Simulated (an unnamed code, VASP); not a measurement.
# CaF2 (Fluorite) in two plane-wave programs, part 2 of 2

Wanted: the spread between two codes on one cell, functional and k mesh.  The cell is a member of a volume series, scaled by 1.015 from a relaxed one, so a pressure remains.

VASP 6.6.1 and the unnamed code.

So far. Step 3 (unnamed code: single point, LDA): The run ends at a pressure of -2.07 GPa.

### 7. The unnamed code: single point, r2SCAN

Level of this step: the unnamed code beside VASP: Kohn-Sham DFT, plane waves, r2SCAN (unnamed code).

The same cell, functional, mesh and smearing now go to the unnamed code, which takes its cutoff from its data sets.

The cell is a member of a volume series, scaled by 1.015 from a relaxed one, so a pressure remains.

Input file input.yaml:

```yaml
crystal:
  lattice:
    - [0.0, 2.73970459, 2.73970459]
    - [2.73970459, 0.0, 2.73970459]
    - [2.73970459, 2.73970459, 0.0]
  atoms:
    - { symbol: Ca, position: [0.0, 0.0, 0.0] }
    - { symbol: F, position: [0.75, 0.75, 0.75] }
    - { symbol: F, position: [0.25, 0.25, 0.25] }
hamiltonian:
  xc: r2scan
  pseudopotentials: { kind: paw }
kpoints:
  mp_grid: { grid: [8, 8, 8] }
scf:
  occupations: { method: gaussian, width: 0.03 }
  n_extra_bands: 4
output:
  forces: true
  stress: true
  eigenvalues: true
  write_density: true
  write_potential: true
  elf: true
  volumetric_format: npy
```

Run with:

```console
> dft run input.yaml --threads 2 --pin off --max-ram 4608MiB --backend cpu --events-out ev --progress --plain --runs-dir out
```

Numbers of over 12 decimals in the logs are rounded to 6 here.

The program printed:

```text
[...]
Crystal: 3 atoms, lattice volume = 41.128 Å³
Basis set: ecut = 500 eV, 1037 PW (Γ), exchange–correlation on 120×120×120 points (64 copies of the dense FFT grid, shifted against one another)
Bands: 16, of which v1, the nominal top of the filled ones, is band 12 counted from 1 (11 counted from 0)
Symmetry: 48 space group operations
[...]
k-points: 29 of 512
[...]
--- Band table (eV; the first three rows and the last of 29) ---
  k-point 0: bands = [... 8 lower, 0.5903, 2.3984, 2.3984, 2.3984, 10.5554, 12.6089, 12.6089, 14.7423]
  k-point 1: bands = [... 8 lower, 0.7124, 2.2266, 2.3292, 2.3292, 10.9483, 12.6361, 12.6361, 14.5933]
  k-point 2: bands = [... 8 lower, 1.0011, 1.8622, 2.1514, 2.1514, 11.8475, 12.7019, 12.7019, 14.3435]
  k-point 28: bands = [... 8 lower, 1.6254, 1.6254, 2.3939, 2.5636, 11.7072, 13.1626, 13.4554, 13.4554]
[key lines of the parts left out:]
SCF converged after 6 iterations
Free energy (F): -3448.114288 eV
Fermi energy:    6.605490 eV
P = ⅓ Tr σ = -1.8828 GPa (-18.828 kbar)
```

Wall time 1.9 s (2 threads of Arm Neoverse V2, shared host); peak memory 0.41 GiB.

The run ends at a pressure of -1.88 GPa.

### 8. Differences

What differs besides the data sets and the points named for the pairs above, as far as they apply: VASP keeps PBE cores, the unnamed code makes them for the functional; the cutoff is 500 eV in the unnamed code and 520 eV in VASP. Total energies have different zeros and are not compared.

Compared:

```
              quantity  unnamed  VASP  difference
        pressure (GPa)   -1.88  -1.45       -0.43
gap on the k mesh (eV)   7.900  7.889      +0.011
```

The unnamed code's pressure holds a Pulay correction of 0.11 GPa; VASP's holds none.

### 9. Further runs

An all-electron run, which needs no data sets, serves as referee.

| run | difference in gap on the k mesh (eV) |
| --- | --- |
| as above | 0.011 |
| unnamed code's all-electron LAPW method | 0.0089 |

The further unnamed-code run took 5.8 s on 2 threads of Arm Neoverse V2, shared host.

### 10. The unnamed code: single point, RPBE

A single point gives forces, pressure and levels at one fixed geometry, so differences don't come from the geometry; what else differs is listed under the comparison. The cell compared in this pair holds 44.92 Å³, against 41.13 Å³ for the pair before.

The cell is a member of a volume series, scaled by 1.015 from a relaxed one, so a pressure remains.

input.yaml, the sections that differ from step 7:

```yaml
crystal:
  lattice:
    - [0.0, 2.82139226, 2.82139226]
    - [2.82139226, 0.0, 2.82139226]
    - [2.82139226, 2.82139226, 0.0]
  atoms:
    - { symbol: Ca, position: [0.0, 0.0, 0.0] }
    - { symbol: F, position: [0.75, 0.75, 0.75] }
    - { symbol: F, position: [0.25, 0.25, 0.25] }
hamiltonian:
  xc: rpbe
  pseudopotentials: { kind: paw }
output:
  forces: true
  stress: true
  eigenvalues: true
# kpoints, scf: as in step 7
```

The program printed:

```text
[...]
Crystal: 3 atoms, lattice volume = 44.918 Å³
Basis set: ecut = 420 eV, 893 PW (Γ), exchange–correlation on 54×54×54 points (8 copies of the dense FFT grid, shifted against one another)
Bands: 16, of which v1, the nominal top of the filled ones, is band 12 counted from 1 (11 counted from 0)
Symmetry: 48 space group operations
[...]
k-points: 29 of 512
[...]
--- Band table (eV; the first three rows and the last of 29) ---
  k-point 0: bands = [... 8 lower, 0.8536, 2.4079, 2.4079, 2.4079, 9.7096, 11.4776, 11.4776, 13.1135]
  k-point 1: bands = [... 8 lower, 0.9521, 2.2544, 2.3474, 2.3474, 10.0824, 11.5021, 11.5021, 12.9884]
  k-point 2: bands = [... 8 lower, 1.1875, 1.9285, 2.1895, 2.1895, 10.9439, 11.5618, 11.5618, 12.8036]
  k-point 28: bands = [... 8 lower, 1.7198, 1.7198, 2.4107, 2.5667, 10.9201, 11.9425, 12.0285, 12.0285]
[key lines of the parts left out:]
SCF converged after 6 iterations
Free energy (F): -3448.171949 eV
Fermi energy:    6.176449 eV
P = ⅓ Tr σ = -1.0837 GPa (-10.837 kbar)
```

Run time: 0.72 s. Hardware: 2 threads; peak memory 0.28 GiB; 1.2 s of CPU time.

The run ends at a pressure of -1.08 GPa.

### 11. VASP: single point, RPBE

The same cell, functional, mesh and smearing now go to VASP, with its own data sets and cutoff.

The input asks for a relaxation, which ended at its first step since no free force or stress exceeded the threshold; so it serves as a single point.

Input file INCAR:

```
SYSTEM = CaF2
PREC = Accurate
ENCUT = 520
EDIFF = 1E-06
NELM = 100
ISMEAR = 0
SIGMA = 0.03
LREAL = .FALSE.
ALGO = Normal
GGA = RP
NBANDS = 18
LORBIT = 11
LWAVE = .FALSE.
LCHARG = .FALSE.
KPAR = 8
IBRION = 2
NSW = 30
ISIF = 4
EDIFFG = -0.01
```

Input file POSCAR:

```
CaF2
1.0
    0.0000000000      2.8213922559      2.8213922559
    2.8213922559      0.0000000000      2.8213922559
    2.8213922559      2.8213922559      0.0000000000
Ca F
1 2
Direct
    0.0000000000      0.0000000000      0.0000000000
    0.7500000000      0.7500000000      0.7500000000
    0.2500000000      0.2500000000      0.2500000000
```

Input file KPOINTS:

```
Automatic mesh
0
Gamma
8 8 8
0 0 0
```

Potentials, in the order of the species: Ca_sv and F (PBE family, release 64).

Run with:

```console
> mpirun -np 8 vasp_std
```

The program printed:

```text
[banner, memory and clock lines left out]
running    8 mpi-ranks, on    1 nodes
[...]
[... a notice as in an earlier step ...]

 [... a notice as in an earlier step ...]

 LDA part: xc-table for (Slater+PW92), standard interpolation
 POSCAR, INCAR and KPOINTS ok, starting setup
[...]
entering main loop
       N       E                     dE             d eps       ncg     rms          rms(c)
DAV:   1     0.212853286185E+03    0.21285E+03   -0.13577E+04  1044   0.133E+03
DAV:   2    -0.685822782767E+01   -0.21971E+03   -0.21340E+03  1270   0.354E+02
DAV:   3    -0.174789105065E+02   -0.10621E+02   -0.10589E+02  1166   0.821E+01
DAV:   4    -0.178506719735E+02   -0.37176E+00   -0.37142E+00  1728   0.118E+01
[...]
DAV:  11    -0.165379073806E+02   -0.32589E-04   -0.10189E-04  1522   0.828E-02    0.133E-02
DAV:  12    -0.165379314540E+02   -0.24073E-04   -0.50692E-05  1064   0.573E-02    0.704E-03
DAV:  13    -0.165379310304E+02    0.42359E-06   -0.67398E-06  1512   0.197E-02
   1 F= -.16537931E+02 E0= -.16537931E+02  d E =-.165379E+02
[...]
reached required accuracy - stopping structural energy minimisation
```

OUTCAR, selected parts (step 11):

```text
  Total       -0.2687852     -0.2687852     -0.2687852      0.0000000      0.0000000      0.0000000
  in kB       -9.5872840     -9.5872840     -9.5872840      0.0000000      0.0000000      0.0000000
  external PRESSURE =      -9.5872840 kB  Pullay stress =       0.0000000 kB

 POSITION                                       TOTAL-FORCE (eV/Angst)
 -----------------------------------------------------------------------------------
      0.00000      0.00000      0.00000        -0.000000     -0.000000      0.000000
      4.23209      4.23209      4.23209         0.000000      0.000000     -0.000000
      1.41070      1.41070      1.41070        -0.000000     -0.000000      0.000000
 -----------------------------------------------------------------------------------
    total drift:                                0.000000     -0.000000      0.000000

  FREE ENERGIE OF THE ION-ELECTRON SYSTEM (eV)
  ---------------------------------------------------
  free  energy   TOTEN  =       -16.5379310304 eV

  energy  without entropy=      -16.5379310304  energy(sigma->0) =      -16.53793103

[... 2 parts as in an earlier step ...]

[... 2 further parts left out ...]
[key lines of the parts left out:]
E-fermi :  -1.0843
```

### 12. Side by side

What differs besides the data sets and the points named for the pairs above, as far as they apply: the unnamed code makes its cores anew for this functional, VASP keeps those of its PBE data sets; VASP leaves aspherical gradient terms in its spheres out (LASPH is not set), the unnamed code keeps them. Total energies have different zeros and are not compared.

Compared:

```
              quantity  unnamed  VASP  difference
        pressure (GPa)   -1.08  -0.96       -0.13
gap on the k mesh (eV)   7.066  7.043      +0.023
```

The unnamed code's pressure holds a Pulay correction of 0.44 GPa; VASP's holds none.

### 13. Further runs

An all-electron run, which needs no data sets, serves as referee.

| run | difference in gap on the k mesh (eV) |
| --- | --- |
| as above | 0.023 |
| unnamed code's all-electron LAPW method | 0.017 |

The further unnamed-code run took 4.9 s on 2 threads of Arm Neoverse V2, shared host.

### 14. Outcome

| Property | Result |
| --- | --- |
| difference in gap on the k mesh (single point, LDA, volume scaled by 1.015) | 0.025 eV |
| difference in pressure (single point, LDA) | -0.53 GPa |
| difference in gap on the k mesh (single point, r2SCAN, volume scaled by 1.015) | 0.011 eV |
| difference in gap on the k mesh (single point, RPBE, volume scaled by 1.015) | 0.023 eV |

In words: The difference in pressure is -0.53 GPa (single point, LDA), within the 1 GPa picked in this series as the mark of a large difference. For single point, LDA: with the unnamed code's all-electron LAPW method the difference in gap on the k mesh shrinks in size, from 0.025 to 0.011 eV. The all-electron run, which needs no data set, lies 0.011 eV from VASP and 0.014 eV from the unnamed code's PAW result, so it sides with VASP. For single point, r2SCAN: no further run halves the difference in gap on the k mesh; only the unnamed code's side was varied. The all-electron run, which needs no data set, lies 0.0089 eV from VASP and 0.0023 eV from the unnamed code's PAW result, so it sides with the unnamed code. For single point, RPBE: no further run halves the difference in gap on the k mesh; only the unnamed code's side was varied. 2 further runs on this material are not shown. Differences of this kind measure data sets and numerical settings, not the functional's error against experiment.

[Lines on the potential files, build, host, timing and source positions are cut from VASP's logs without a mark.]

[Logs are printed without paths, hosts, clocks, repeated set-up lines and the standing remarks that a program may print on its own settings, such as how far it seeks lower states.]

[Hosts, paths, dates, database ids (printed as entryN), source tags and the programs' standing remarks are cut or masked in the printed files.]
